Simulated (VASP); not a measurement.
# Tl (P6_3/mmc) in VASP: further runs

Tl is run at these levels: BLYP+D3(BJ); tasks: single point, relaxation of cell and atoms.

Everything below comes from runs of VASP 6.6.1. Logs are shortened: lines on timing, memory, paths and dates and some standing lists are left out, and cuts for length are marked.

## Step 1: The cell of the first run

The structure is hexagonal, space group P6_3/mmc (No. 194). Conventional cell: a = 3.553 Å, b = 3.553 Å, c = 5.561 Å, α = 90.00°, β = 90.00°, γ = 120.00°. Tl (site symmetry -6m2) has 12 Tl at 3.46 to 3.55 Å within 4.5 Å.

## Step 2: Single point, BLYP+D3(BJ)

INCAR

```
SYSTEM = Tl
PREC = Accurate ; ENCUT = 520
EDIFF = 1E-7 ; ISMEAR = 0
SIGMA = 0.1 ; LREAL = .FALSE.
LASPH = .TRUE. ; NELM = 60
ALGO = Normal ; ISIF = 2
LWAVE = .FALSE. ; LCHARG = .TRUE.
GGA = B5 ; ALDAX = 1.0
AGGAX = 1.0 ; AGGAC = 1.0
ALDAC = 0.0 ; IVDW = 12
VDW_S6 = 1.0 ; VDW_S8 = 2.6996
VDW_A1 = 0.4298 ; VDW_A2 = 4.2359
LELF = .TRUE. ; LVHAR = .TRUE.
NBANDS = 20
```

KPOINTS

```
Automatic mesh
0
G
  12 12 6
  0 0 0
```

POSCAR

```
Tl
1.0
    3.5525106172      0.0000000000      0.0000000000
   -1.7762553086      3.0765644417      0.0000000000
    0.0000000000      0.0000000000      5.5607753748
Tl
2
Direct
    0.3333333333      0.6666666667      0.2500000000
    0.6666666667      0.3333333333      0.7500000000
```

Potentials or basis: VASP PAW PBE potentials, release 64 (Tl_d).

Run with:

```console
cat potpaw_PBE.64/Tl_d/POTCAR > POTCAR
mpirun -np 1 vasp_std > vasp.out
```

OUTCAR:

```text
SYSTEM = Tl
   PREC = Accurate
   ENCUT = 520
   EDIFF = 1E-7
   ISMEAR = 0
   LREAL = .FALSE.
   LASPH = .TRUE.
   NELM = 60
   ISIF = 2
   GGA = B5
   IVDW = 12
 IVDW          = 12

 ion  position               nearest neighbor table
   1  0.333  0.667  0.250-   2 3.46   2 3.46   2 3.46   2 3.46   2 3.46   2 3.46
   2  0.667  0.333  0.750-   1 3.46   1 3.46   1 3.46   1 3.46   1 3.46   1 3.46

  LATTYP: Found a hexagonal cell.
 ALAT       =     3.5525106172
 C/A-ratio  =     1.5653085871

  Lattice vectors:

 A1 = (   3.5525106172,   0.0000000000,   0.0000000000)
 A2 = (  -1.7762553086,   3.0765644417,   0.0000000000)
 A3 = (   0.0000000000,   0.0000000000,   5.5607753748)

Analysis of symmetry for initial positions (statically):
=====================================================================
 Subroutine PRICEL returns:
 Original cell was already a primitive cell.

 Routine SETGRP: Setting up the symmetry group for a
 hexagonal supercell.

 Subroutine GETGRP returns: Found 24 space group operations
 (whereof 12 operations were pure point group operations)
 out of a pool of 24 trial point group operations.

The static configuration has the point symmetry D_3d.
 The point group associated with its full space group is D_6h.

Analysis of symmetry for dynamics (positions and initial velocities):
=====================================================================
 Subroutine PRICEL returns:
 Original cell was already a primitive cell.

 Routine SETGRP: Setting up the symmetry group for a
 hexagonal supercell.

 Subroutine GETGRP returns: Found 24 space group operations
 (whereof 12 operations were pure point group operations)
 out of a pool of 24 trial point group operations.

The dynamic configuration has the point symmetry D_3d.
 The point group associated with its full space group is D_6h.

 Subroutine INISYM returns: Found 24 space group operations
 (whereof 12 operations are pure point group operations),
 and found     1 'primitive' translations

----------------------------------------------------------------------------------------

                                     Primitive cell

  volume of cell :      60.7766

  direct lattice vectors                    reciprocal lattice vectors
     3.552510617  0.000000000  0.000000000     0.281491066  0.162518943  0.000000000
[... 81 lines left out ...]
   LNONCOLLINEAR =      F non collinear calculations
   LSORBIT =      F    spin-orbit coupling
   LASPH  =      T    aspherical Exc in radial PAW
   ENCUT  =  520.0 eV  38.22 Ry    6.18 a.u.   6.61  6.61 10.34*2*pi/ulx,y,z
   NELM   =     60;   NELMIN=  2; NELMDL= -5     # of ELM steps
   EDIFF  = 0.1E-06   stopping-criterion for ELM
   LREAL  =      F    real-space projection
   EDIFFG = 0.1E-05   stopping-criterion for IOM
   NSW    =      0    number of steps for IOM
   IBRION =     -1    ionic relax: 0-MD 1-quasi-New 2-CG
   NFREE  =      0    steps in history (QN), initial steepest desc. (CG)
   ISIF   =      2    stress and relaxation
   ISYM   =      2    0-nonsym 1-usesym 2-fastsym
   POTIM  = 0.5000    time-step for ionic-motion
   TEBEG  =    0.0;   TEEND  =   0.0 temperature during run
   PSTRESS=    0.0 pullay stress
   NELECT =      26.0000    total number of electrons
   NUPDOWN=      -1.0000    fix difference up-down
   EMIN   =  10.00;   EMAX   =-10.00  energy-range for DOS
   EFERMI =   0.00;   METHOD = LEGACY
   ISMEAR =     0;   SIGMA  =   0.10  broadening in eV -4-tet -1-fermi 0-gaus
   EFERMI_NEDOS =   21; number of points for ismear=-14 and -15
   IALGO  =     38    algorithm
   IMIX   =      4    mixing-type and parameters
     AMIX     =   0.40;   BMIX     =  1.00
     AMIX_MAG =   1.60;   BMIX_MAG =  1.00
  volume/ion in A,a.u.               =      30.39       205.07
  Fermi-wavevector in a.u.,A,eV,Ry     =   1.233541  2.331055 20.702953  1.521624
  Thomas-Fermi vector in A             =   2.368267
   LORBIT       =      0    0 simple, 1 ext, 2 COOP (PROOUT), +10 PAW based schemes
   GGA     = B5    functional components
   LHFCALC =     F    Hartree Fock is set to
   AEXX    =    0.0000 exact exchange contribution
   IVDW    =    12    specifies the selected vdW correction
   LEPSILON=     F    determine dielectric tensor
   LRPA    =     F    only Hartree local field effects (RPA)
 non-spin polarized calculation
 Gauss-broadening in eV      SIGMA  =   0.10
  energy-cutoff  :      520.00
  volume of cell :       60.78
 maximum number of plane-waves:      1677
 NGX is ok and might be reduce to    28
   NGX = 13   NGY = 13   NGZ = 21

 number of electron      26.0000005 magnetization

 Free energy of the ion-electron system (eV)
  ---------------------------------------------------
  ext. energy  EPLUGINS =         0.00000000
  ---------------------------------------------------
  free energy    TOTEN  =        -3.31670982 eV

  energy without entropy =       -3.31395447  energy(sigma->0) =       -3.31533215

 E-fermi :   6.4619     XC(G=0):  -9.3278

 val. band max:        6.4271374031   @ k =   0.5000   0.0000   0.1667
 cond. band min:       6.4710679163   @ k =   0.2500   0.2500   0.1667
 fundamental gap:      0.0439305132
 Fermi energy:         6.4618553616

 k-point     1 :       0.0000    0.0000    0.0000
  band No.  band energies     occupation
      1      -5.2735      2.00000
      2      -5.0851      2.00000
      3      -5.0851      2.00000
      4      -5.0793      2.00000
      5      -5.0374      2.00000
      6      -5.0374      2.00000
[... 541 lines left out ...]
     19      15.0064      0.00000
     20      16.2584      0.00000

 [... further k-points ...]

------------------------ aborting loop because EDIFF is reached ----------------------------------------

 Edisp (eV)   -1.59059

 E8    (eV) :    -1.2657

  FORCE on cell =-STRESS in cart. coord.  units (eV):
  Direction    XX          YY          ZZ          XY          YZ          ZX
  --------------------------------------------------------------------------------------
  -------------------------------------------------------------------------------------
  Total       0.02090     0.02090     0.02977     0.00000    -0.00000     0.00000
  in kB       0.55094     0.55094     0.78477     0.00000    -0.00000     0.00000
  external pressure =        0.63 kB  Pullay stress =        0.00 kB

 VOLUME and BASIS-vectors are now :
 -----------------------------------------------------------------------------
  energy-cutoff  :      520.00
  volume of cell :       60.78
      direct lattice vectors                 reciprocal lattice vectors
     3.552510617  0.000000000  0.000000000     0.281491066  0.162518943  0.000000000
    -1.776255309  3.076564442  0.000000000     0.000000000  0.325037885  0.000000000
     0.000000000  0.000000000  5.560775375     0.000000000  0.000000000  0.179831037

 POSITION                                       TOTAL-FORCE (eV/Angst)
 -----------------------------------------------------------------------------------
     -0.00000      2.05104      1.39019        -0.000000      0.000000      0.000000
      1.77626      1.02552      4.17058         0.000000     -0.000000      0.000000
 -----------------------------------------------------------------------------------
    total drift:                               -0.000000      0.000000      0.000000

  FREE ENERGIE OF THE ION-ELECTRON SYSTEM (eV)
  ---------------------------------------------------
  free  energy   TOTEN  =        -4.9072951724 eV

  energy  without entropy=       -4.9045398292  energy(sigma->0) =       -4.90591750
```

OSZICAR:

```text
N       E                     dE             d eps       ncg     rms          rms(c)
DAV:   1     0.134189589343E+03    0.13419E+03   -0.14244E+04  3048   0.122E+03
DAV:   2    -0.779482696913E+00   -0.13497E+03   -0.13230E+03  3324   0.274E+02
DAV:   3    -0.339031356526E+01   -0.26108E+01   -0.26049E+01  3504   0.338E+01
DAV:   4    -0.340819669625E+01   -0.17883E-01   -0.17882E-01  3228   0.298E+00
DAV:   5    -0.340849215490E+01   -0.29546E-03   -0.29546E-03  3396   0.372E-01    0.224E+00
DAV:   6    -0.332828615722E+01    0.80206E-01   -0.15601E-01  3208   0.299E+00    0.146E+00
DAV:   7    -0.331739340012E+01    0.10893E-01   -0.37302E-02  3320   0.145E+00    0.790E-01
DAV:   8    -0.331671047361E+01    0.68293E-03   -0.10413E-03  3264   0.246E-01    0.623E-02
DAV:   9    -0.331670493830E+01    0.55353E-05   -0.50349E-05  3388   0.543E-02    0.188E-02
DAV:  10    -0.331671016885E+01   -0.52306E-05   -0.10416E-05  3224   0.225E-02    0.358E-03
DAV:  11    -0.331670992950E+01    0.23935E-06   -0.84661E-08  2612   0.232E-03    0.129E-03
DAV:  12    -0.331670981304E+01    0.11646E-06   -0.43470E-08  2100   0.161E-03    0.841E-05
DAV:  13    -0.331670981755E+01   -0.45147E-08   -0.21562E-09  1640   0.392E-04
   1 F= -.49072952E+01 E0= -.49059175E+01  d E =-.275534E-02
```

It took 1.7 min on 1 thread of Intel Xeon Platinum 8488C (Sapphire Rapids), shared host; peak memory 0.22 GiB.

Results:

- Free energy: -4.9073 eV
- Pressure: 0.1 GPa
- Band gap on the k mesh: zero (bands 13 and 14 overlap by 5.47 eV)
- Dispersion energy per atom: -0.795 eV

Levels at points of the mesh, in eV from the Fermi level:
```tsv
k point	band 10	band 11	band 12	band 13	band 14	band 15	band 16	band 17
(0.00, 0.00, 0.00)	-11.15	-9.69	-5.08	-2.46	7.16	7.16	9.19	9.19
(0.50, 0.00, 0.00)	-11.10	-5.93	-4.76	-0.69	0.64	1.35	3.51	3.82
(0.00, 0.00, 0.50)	-11.25	-8.32	-8.32	3.41	3.41	8.11	8.11	8.11
(0.50, 0.00, 0.50)	-11.13	-4.95	-4.95	-2.02	-2.02	5.12	5.12	5.86
```

Caveat: the PAW data sets were made with another functional, which shifts forces and pressure a little; spin-orbit coupling is left out, which moves the levels of the heavy elements.

## Step 3: Relaxation of cell and atoms, BLYP+D3(BJ)

This run uses another cell than the first one, of 28.57 Å³/atom.

INCAR

```
PREC = Accurate
ENCUT = 600
EDIFF = 1E-7
ISMEAR = 0
SIGMA = 0.1
LREAL = F
LASPH = T
NELM = 60
ALGO = Normal
ISIF = 3
LWAVE = F
LCHARG = F
GGA = B5
ALDAX = 1.0
AGGAX = 1.0
AGGAC = 1.0
ALDAC = 0.0
IVDW = 12
VDW_S6 = 1.0
VDW_S8 = 2.6996
VDW_A1 = 0.4298
VDW_A2 = 4.2359
IBRION = 2
NSW = 80
EDIFFG = -0.005
```

KPOINTS

```
Automatic mesh
0
Gamma
  12 12 6
```

POSCAR

```
Tl
1.0
    3.4560000000      0.0000000000      0.0000000000
   -1.7280000000      2.9929837955      0.0000000000
    0.0000000000      0.0000000000      5.5250000000
Tl
2
Direct
    0.3333333333      0.6666666667      0.2500000000
    0.6666666667      0.3333333333      0.7500000000
```

Potentials or basis: VASP PAW PBE potentials, release 64 (Tl_d).

Run with:

```console
cat potpaw_PBE.64/Tl_d/POTCAR > POTCAR
mpirun -np 1 vasp_std > vasp.out
```

OUTCAR:

```text
PREC = Accurate
   ENCUT = 600
   EDIFF = 1E-7
   ISMEAR = 0
   LREAL = F
   LASPH = T
   NELM = 60
   ISIF = 3
   GGA = B5
   IVDW = 12
   IBRION = 2
   NSW = 80
   EDIFFG = -0.005
 IVDW          = 12

 ion  position               nearest neighbor table
   1  0.333  0.667  0.250-   2 3.41   2 3.41   2 3.41   2 3.41   2 3.41   2 3.41
   2  0.667  0.333  0.750-   1 3.41   1 3.41   1 3.41   1 3.41   1 3.41   1 3.41

  LATTYP: Found a hexagonal cell.
 ALAT       =     3.4560000000
 C/A-ratio  =     1.5986689815

  Lattice vectors:

 A1 = (   3.4560000000,   0.0000000000,   0.0000000000)
 A2 = (  -1.7280000000,   2.9929837955,   0.0000000000)
 A3 = (   0.0000000000,   0.0000000000,   5.5250000000)

Analysis of symmetry for initial positions (statically):
[... 179 lines left out ...]
------------------------ aborting loop because EDIFF is reached ----------------------------------------

 Edisp (eV)   -1.69479

 E8    (eV) :    -1.3488
[... 151 lines left out ...]
--------------------------------------- Ionic step        5  -------------------------------------------

 number of electron      26.0000002 magnetization

 Free energy of the ion-electron system (eV)
  ---------------------------------------------------
  ext. energy  EPLUGINS =         0.00000000
  ---------------------------------------------------
  free energy    TOTEN  =        -3.32048490 eV

  energy without entropy =       -3.31773285  energy(sigma->0) =       -3.31910888

 E-fermi :   6.4330     XC(G=0):  -9.3139

 val. band max:        6.3977311682   @ k =   0.5000   0.0000   0.1667
 cond. band min:       6.4430300553   @ k =   0.2500   0.2500   0.1667
 fundamental gap:      0.0452988870
 Fermi energy:         6.4329982215

 k-point     1 :       0.0000    0.0000    0.0000
  band No.  band energies     occupation
      1      -5.2979      2.00000
      2      -5.1118      2.00000
      3      -5.1118      2.00000
      4      -5.1064      2.00000
      5      -5.0646      2.00000
      6      -5.0646      2.00000
[... 457 lines left out ...]
      4      -5.1211      2.00000
      5      -5.0029      2.00000
      6      -4.9413      2.00000
[... 9 lines left out ...]
     16      10.7266      0.00000
     17      13.0030      0.00000

 [... further k-points ...]

------------------------ aborting loop because EDIFF is reached ----------------------------------------

 Edisp (eV)   -1.58576

 E8    (eV) :    -1.2619
[... 25 lines left out ...]
  FREE ENERGIE OF THE ION-ELECTRON SYSTEM (eV)
  ---------------------------------------------------
  free  energy   TOTEN  =        -4.9062472340 eV

  energy  without entropy=       -4.9034951815  energy(sigma->0) =       -4.90487121

 reached required accuracy - stopping structural energy minimisation
```

OSZICAR:

```text
N       E                     dE             d eps       ncg     rms          rms(c)
DAV:   1     0.142444444385E+03    0.14244E+03   -0.15642E+04  2592   0.162E+03
DAV:   2    -0.843776742390E+00   -0.14329E+03   -0.14179E+03  2723   0.320E+02
[... 41 lines left out ...]
DAV:   1    -0.332981314497E+01   -0.89577E-02   -0.43109E-01  2633   0.509E+00    0.425E-01
DAV:   2    -0.332370869075E+01    0.61045E-02   -0.40516E-03  2664   0.692E-01    0.260E-01
DAV:   3    -0.332046552625E+01    0.32432E-02   -0.60962E-03  2638   0.793E-01    0.321E-02
DAV:   4    -0.332048390677E+01   -0.18381E-04   -0.36987E-04  2655   0.178E-01    0.159E-02
DAV:   5    -0.332048534815E+01   -0.14414E-05   -0.52277E-06  2964   0.227E-02    0.498E-03
DAV:   6    -0.332048489461E+01    0.45354E-06   -0.12614E-06  2662   0.117E-02    0.406E-04
DAV:   7    -0.332048490355E+01   -0.89381E-08   -0.45778E-08  1347   0.208E-03
   5 F= -.49062472E+01 E0= -.49048712E+01  d E =-.945668E-03
```

CONTCAR:

```text
Tl
   1.00000000000000
     3.5556838976126026   -0.0000000000000000    0.0000000000000000
    -1.7778419488063013    3.0793125831825887   -0.0000000000000000
    -0.0000000000000000    0.0000000000000000    5.5672777900713699
  Tl
     2
Direct
     0.3333333332999970    0.6666666667000030    0.2500000000000000
     0.6666666667000030    0.3333333332999970    0.7500000000000000

  0.00000000E+00  0.00000000E+00  0.00000000E+00
  0.00000000E+00  0.00000000E+00  0.00000000E+00
```

Wall time 5.3 min (1 thread of Intel Xeon Platinum 8488C (Sapphire Rapids), shared host); peak memory 0.24 GiB.

Results:

* Free energy: -4.9062 eV
* Relaxed volume: 30.48 Å³/atom
* Relaxed cell: a = 3.556 Å, b = 3.556 Å, c = 5.567 Å, α = 90.00°, β = 90.00°, γ = 120.00°
* Space group after relaxing (to 0.1 Å): P6_3/mmc (No. 194)
* Energy gained by relaxing: 13.7 meV/atom
* Ionic steps: 5
* Pressure after relaxing: 0.0 GPa
* Band gap on the k mesh: zero (bands 13 and 14 overlap by 5.45 eV)
* Dispersion energy per atom: -0.793 eV

Step by step:
| step | energy change (eV) | largest force (eV/Å) | pressure (GPa) | volume (Å³) |
| --- | --- | --- | --- | --- |
| 1 | 0.0000 | 0.0000 | 2.31 | 57.15 |
| 2 | -0.0263 | 0.0000 | 0.15 | 60.62 |
| 3 | -0.0265 | 0.0000 | -0.04 | 60.99 |
| 4 | -0.0271 | 0.0000 | -0.02 | 60.98 |
| 5 | -0.0275 | 0.0000 | 0.01 | 60.96 |

Final structure:
```
CELL_PARAMETERS angstrom
3.55568 0.00000 0.00000
-1.77784 3.07931 0.00000
0.00000 0.00000 5.56728
ATOMIC_POSITIONS crystal
Tl 0.33333 0.66667 0.25000
Tl 0.66667 0.33333 0.75000
```

Caveat: the PAW data sets were made with another functional, which shifts forces and pressure a little; spin-orbit coupling is left out, which moves the levels of the heavy elements. Zero-point motion and thermal expansion aren't in these numbers.
